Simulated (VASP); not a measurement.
# ScClO (P4/nmm) in VASP: electric field gradients with r2SCAN

Aim: the electric field gradients of ScClO with r2SCAN.

Everything below comes from runs of VASP 6.6.1. Logs are shortened: lines on timing, memory, paths and dates and some standing lists are left out, and cuts for length are marked.

## Step 1: The cell of the first run

It takes space group P4/nmm (No. 129, tetragonal). Conventional cell: a = 3.571 Å, b = 3.571 Å, c = 7.956 Å, α = 90.00°, β = 90.00°, γ = 90.00°. Within 2.8 Å of Sc (site symmetry 4mm) lie 4 O at 2.08 Å. Within 3.9 Å of Cl (site symmetry 4mm) lie 5 Sc at 2.94 to 3.64 Å and 4 O at 3.13 Å and 8 Cl at 3.57 to 3.78 Å. O (site symmetry -4m2) has 4 Sc at 2.08 Å and 4 O at 2.53 Å within 2.8 Å.

## Step 2: Electric field gradients, r2SCAN

File POSCAR:

```
ScClO
1.0
    3.5713700000      0.0000000000      0.0000000000
    0.0000000000      3.5713700000      0.0000000000
    0.0000000000      0.0000000000      7.9561300000
Sc Cl O
2 2 2
Direct
    0.5000000000      0.0000000000      0.8654370000
    0.0000000000      0.5000000000      0.1345630000
    0.5000000000      0.0000000000      0.3233590000
    0.0000000000      0.5000000000      0.6766410000
    0.0000000000      0.0000000000      0.0000000000
    0.5000000000      0.5000000000      0.0000000000
```

File INCAR.step1:

```
ALGO     = Normal         # electronic algorithm
EDIFF    = 1E-4           # SCF threshold, eV
ENCUT    = 520            # plane-wave cutoff, eV
GGA      = PE             # functional
ISMEAR   = -1             # smearing method
LASPH    = True           # aspherical terms in the spheres
LCHARG   = False          # write CHGCAR
LREAL    = False          # projectors in reciprocal space
LWAVE    = True           # write WAVECAR
NBANDS   = 33             # bands
NELM     = 100            # most SCF steps
PREC     = Accurate       # precision mode
SIGMA    = 0.02           # smearing width, eV
```

File INCAR.step2:

```
ALGO     = Normal         # electronic algorithm
EDIFF    = 1E-8           # SCF threshold, eV
ENCUT    = 520            # plane-wave cutoff, eV
ISIF     = 2              # what is computed and relaxed
ISMEAR   = -1             # smearing method
ISTART   = 1            
LASPH    = True           # aspherical terms in the spheres
LCHARG   = False          # write CHGCAR
LEFG     = True         
LMIXTAU  = True         
LREAL    = False          # projectors in reciprocal space
LWAVE    = False          # write WAVECAR
METAGGA  = R2SCAN         # meta-GGA
NBANDS   = 33             # bands
NELM     = 100            # most SCF steps
PREC     = Accurate       # precision mode
SIGMA    = 0.02           # smearing width, eV
```

File KPOINTS:

```
k-points
0
Gamma
  8 8 4
```

Potentials or basis: VASP PAW PBE potentials, release 64 (Sc_sv, Cl, O).

Started as:

```console
$ cat potpaw_PBE.64/Sc_sv/POTCAR potpaw_PBE.64/Cl/POTCAR potpaw_PBE.64/O/POTCAR > POTCAR
$ cp INCAR.step1 INCAR
$ mpirun -np 1 vasp_std > vasp.out
$ cp INCAR.step2 INCAR
$ mpirun -np 1 vasp_std > vasp.out
```

OUTCAR:

```text
EDIFF = 1E-8
   ENCUT = 520
   ISIF = 2
   ISMEAR = -1
   ISTART = 1
   LASPH = True
   LREAL = False
   METAGGA = R2SCAN
   NELM = 100
   PREC = Accurate

 ion  position               nearest neighbor table
   1  0.500  0.000  0.865-   5 2.08   6 2.08   6 2.08   5 2.08   4 2.94   4 2.94   4 2.94   4 2.94
                             2 3.31   2 3.31   2 3.31   2 3.31
   2  0.000  0.500  0.135-   5 2.08   6 2.08   5 2.08   6 2.08   3 2.94   3 2.94   3 2.94   3 2.94
                             1 3.31   1 3.31   1 3.31   1 3.31
   3  0.500  0.000  0.323-   2 2.94   2 2.94   2 2.94   2 2.94
   4  0.000  0.500  0.677-   1 2.94   1 2.94   1 2.94   1 2.94
   5  0.000  0.000  0.000-   1 2.08   2 2.08   2 2.08   1 2.08
   6  0.500  0.500  0.000-   1 2.08   2 2.08   1 2.08   2 2.08

  LATTYP: Found a simple tetragonal cell.
 ALAT       =     3.5713700000
 C/A-ratio  =     2.2277529351

  Lattice vectors:

 A1 = (   3.5713700000,   0.0000000000,   0.0000000000)
 A2 = (   0.0000000000,   3.5713700000,   0.0000000000)
 A3 = (   0.0000000000,   0.0000000000,   7.9561300000)

Analysis of symmetry for initial positions (statically):
=====================================================================
 Subroutine PRICEL returns:
 Original cell was already a primitive cell.

 Routine SETGRP: Setting up the symmetry group for a
 simple tetragonal supercell.

 Subroutine GETGRP returns: Found 16 space group operations
 (whereof  8 operations were pure point group operations)
 out of a pool of 16 trial point group operations.

The static configuration has the point symmetry D_2d.
 The point group associated with its full space group is D_4h.

Analysis of symmetry for dynamics (positions and initial velocities):
=====================================================================
 Subroutine PRICEL returns:
 Original cell was already a primitive cell.

 Routine SETGRP: Setting up the symmetry group for a
 simple tetragonal supercell.

 Subroutine GETGRP returns: Found 16 space group operations
 (whereof  8 operations were pure point group operations)
 out of a pool of 16 trial point group operations.

The dynamic configuration has the point symmetry D_2d.
 The point group associated with its full space group is D_4h.

 Subroutine INISYM returns: Found 16 space group operations
 (whereof  8 operations are pure point group operations),
 and found     1 'primitive' translations

----------------------------------------------------------------------------------------

                                     Primitive cell

  volume of cell :     101.4779

  direct lattice vectors                    reciprocal lattice vectors
     3.571370000  0.000000000  0.000000000     0.280004592  0.000000000  0.000000000
     0.000000000  3.571370000  0.000000000     0.000000000  0.280004592  0.000000000
     0.000000000  0.000000000  7.956130000     0.000000000  0.000000000  0.125689248

  length of vectors
     3.571370000  3.571370000  7.956130000     0.280004592  0.280004592  0.125689248

  position of ions in fractional coordinates (direct lattice)
     0.500000000  0.000000000  0.865437000
     0.000000000  0.500000000  0.134563000
     0.500000000  0.000000000  0.323359000
     0.000000000  0.500000000  0.676641000
     0.000000000  0.000000000  0.000000000
     0.500000000  0.500000000  0.000000000

  ion indices of the primitive-cell ions
   primitive index   ion index
                 1           1
                 2           2
                 3           3
                 4           4
                 5           5
                 6           6

----------------------------------------------------------------------------------------

 KPOINTS: k-points

Automatic generation of k-mesh.
 Grid dimensions read from file:
 generate k-points for:    8    8    4

 Generating k-lattice:
[... 58 lines left out ...]
   LSORBIT =      F    spin-orbit coupling
   LASPH  =      T    aspherical Exc in radial PAW
   ENCUT  =  520.0 eV  38.22 Ry    6.18 a.u.   6.64  6.64 14.79*2*pi/ulx,y,z
   NELM   =    100;   NELMIN=  2; NELMDL=  0     # of ELM steps
   EDIFF  = 0.1E-07   stopping-criterion for ELM
   LREAL  =      F    real-space projection
   EDIFFG = 0.1E-06   stopping-criterion for IOM
   NSW    =      0    number of steps for IOM
   IBRION =     -1    ionic relax: 0-MD 1-quasi-New 2-CG
   NFREE  =      0    steps in history (QN), initial steepest desc. (CG)
   ISIF   =      2    stress and relaxation
   ISYM   =      2    0-nonsym 1-usesym 2-fastsym
   POTIM  = 0.5000    time-step for ionic-motion
   TEBEG  =    0.0;   TEEND  =   0.0 temperature during run
   PSTRESS=    0.0 pullay stress
   NELECT =      48.0000    total number of electrons
   NUPDOWN=      -1.0000    fix difference up-down
   EMIN   =  10.00;   EMAX   =-10.00  energy-range for DOS
   EFERMI =   0.00;   METHOD = LEGACY
   ISMEAR =    -1;   SIGMA  =   0.02  broadening in eV -4-tet -1-fermi 0-gaus
   EFERMI_NEDOS =   21; number of points for ismear=-14 and -15
   IALGO  =     38    algorithm
   IMIX   =      4    mixing-type and parameters
     AMIX     =   0.40;   BMIX     =  1.00
     AMIX_MAG =   1.60;   BMIX_MAG =  1.00
  volume/ion in A,a.u.               =      16.91       114.13
  Fermi-wavevector in a.u.,A,eV,Ry     =   1.275552  2.410443 22.137115  1.627032
  Thomas-Fermi vector in A             =   2.408258
   LORBIT       =      0    0 simple, 1 ext, 2 COOP (PROOUT), +10 PAW based schemes
   METAGGA = R2SCAN    functional components
   LHFCALC =     F    Hartree Fock is set to
   AEXX    =    0.0000 exact exchange contribution
   IVDW    =     0    specifies the selected vdW correction
   LEPSILON=     F    determine dielectric tensor
   LRPA    =     F    only Hartree local field effects (RPA)
 non-spin polarized calculation
  energy-cutoff  :      520.00
  volume of cell :      101.48
 maximum number of plane-waves:      2761
 NGX is ok and might be reduce to    28
   NGX = 13   NGY = 13   NGZ = 29

 number of electron      48.0000010 magnetization

 Free energy of the ion-electron system (eV)
  ---------------------------------------------------
  ext. energy  EPLUGINS =         0.00000000
  ---------------------------------------------------
  free energy    TOTEN  =       -65.81372665 eV

  energy without entropy =      -65.81372665  energy(sigma->0) =      -65.81372665

 E-fermi :   1.8615     XC(G=0): -10.3070

 val. band max:        1.4439564772   @ k =   0.0000   0.0000   0.0000
 cond. band min:       5.8971764800   @ k =   0.2500   0.2500   0.5000
 fundamental gap:      4.4532200028
 Fermi energy:         1.8614583673

 k-point     1 :       0.0000    0.0000    0.0000
  band No.  band energies     occupation
      1     -48.3794      2.00000
      2     -48.3318      2.00000
      3     -26.3215      2.00000
      4     -25.9898      2.00000
      5     -25.9898      2.00000
      6     -25.9875      2.00000
[... 853 lines left out ...]
     32       8.0025      0.00000
     33       8.1835      0.00000

 [... further k-points ...]

------------------------ aborting loop because EDIFF is reached ----------------------------------------

  FORCE on cell =-STRESS in cart. coord.  units (eV):
  Direction    XX          YY          ZZ          XY          YZ          ZX
  --------------------------------------------------------------------------------------
  -------------------------------------------------------------------------------------
  Total       -1.1366413     -1.1366413     -1.3001090      0.0000000      0.0000000      0.0000000
  in kB      -17.9457841    -17.9457841    -20.5266840      0.0000000      0.0000000      0.0000000
  external PRESSURE =     -18.8060841 kB  Pullay stress =       0.0000000 kB

 VOLUME and BASIS-vectors are now :
 -----------------------------------------------------------------------------
  energy-cutoff  :      520.00
  volume of cell :      101.48
      direct lattice vectors                 reciprocal lattice vectors
     3.571370000  0.000000000  0.000000000     0.280004592  0.000000000  0.000000000
     0.000000000  3.571370000  0.000000000     0.000000000  0.280004592  0.000000000
     0.000000000  0.000000000  7.956130000     0.000000000  0.000000000  0.125689248

 POSITION                                       TOTAL-FORCE (eV/Angst)
 -----------------------------------------------------------------------------------
      1.78568      0.00000      6.88553        -0.000000      0.000000      0.218066
      0.00000      1.78568      1.07060         0.000000      0.000000     -0.218066
      1.78568      0.00000      2.57269         0.000000      0.000000     -0.151862
      0.00000      1.78568      5.38344        -0.000000      0.000000      0.151862
      0.00000      0.00000      0.00000         0.000000      0.000000      0.000000
      1.78568      1.78568      0.00000         0.000000     -0.000000      0.000000
 -----------------------------------------------------------------------------------
    total drift:                                0.000000      0.000000     -0.000000

  FREE ENERGIE OF THE ION-ELECTRON SYSTEM (eV)
  ---------------------------------------------------
  free  energy   TOTEN  =       -65.8137266476 eV

  energy  without entropy=      -65.8137266476  energy(sigma->0) =      -65.81372665

 Electric field gradients (V/A^2)
---------------------------------------------------------------------
 ion       V_xx      V_yy      V_zz      V_xy      V_xz      V_yz
---------------------------------------------------------------------
   1     -18.119   -18.119    36.238     0.000    -0.000     0.000
   2     -18.119   -18.119    36.238    -0.000    -0.000     0.000
   3      23.988    23.988   -47.977    -0.000    -0.000    -0.000
   4      23.988    23.988   -47.977    -0.000     0.000     0.000
   5      -5.455    -5.455    10.910    -0.000    -0.000    -0.000
   6      -5.455    -5.455    10.910     0.000     0.000    -0.000
---------------------------------------------------------------------

 Electric field gradients after diagonalization (V/A^2)
 (convention: |V_zz| > |V_xx| > |V_yy|)
----------------------------------------------------------------------
 ion       V_xx      V_yy      V_zz     asymmetry (V_yy - V_xx)/ V_zz
----------------------------------------------------------------------
   1     -18.119   -18.119    36.238       0.000
   2     -18.119   -18.119    36.238       0.000
   3      23.988    23.988   -47.977       0.000
   4      23.988    23.988   -47.977       0.000
   5      -5.455    -5.455    10.910       0.000
   6      -5.455    -5.455    10.910       0.000
----------------------------------------------------------------------

           NMR quadrupolar parameters

 Cq : quadrupolar parameter    Cq=e*Q*V_zz/h
 eta: asymmetry parameters     (V_yy - V_xx)/ V_zz
 Q  : nuclear electric quadrupole moment in mb (millibarn)
----------------------------------------------------------------------
 ion       Cq(MHz)       eta       Q (mb)
----------------------------------------------------------------------
   1       0.088       0.000       1.000
   2       0.088       0.000       1.000
   3      -0.116       0.000       1.000
   4      -0.116       0.000       1.000
   5       0.026       0.000       1.000
   6       0.026       0.000       1.000
----------------------------------------------------------------------
```

It took 9.5 min on 1 thread of AMD EPYC 7R13 (Zen 3), shared host; peak memory 0.27 GiB.

What came out:

- Free energy: -65.8137 eV
- Pressure: -1.9 GPa
- Largest force: 0.218 eV/Å
- Band gap on the k mesh: 4.45 eV (least direct gap 4.62 eV)
- Largest electric field gradient by atom: Sc +36.2; Cl -48.0; O +10.9 V/Å²

Forces in eV/Å, atoms in the order of the input:
```
Sc   0.000  0.000  0.218
Sc   0.000  0.000 -0.218
Cl   0.000  0.000 -0.152
Cl   0.000  0.000  0.152
O    0.000  0.000  0.000
O    0.000  0.000  0.000
```

Electric field gradients, principal values (V/Å²):
| atom | least | middle | greatest (by size) |
| --- | --- | --- | --- |
| 1 Sc | -18.119 | -18.119 | 36.238 |
| 2 Sc | -18.119 | -18.119 | 36.238 |
| 3 Cl | 23.988 | 23.988 | -47.977 |
| 4 Cl | 23.988 | 23.988 | -47.977 |
| 5 O | -5.455 | -5.455 | 10.910 |
| 6 O | -5.455 | -5.455 | 10.910 |

Caveat: without QUAD_EFG the Cq values of the log hold for a quadrupole moment of 1 mb, not for the nuclei; the PAW data sets were made with another functional, which shifts forces and pressure a little. A k mesh can miss the band edges.
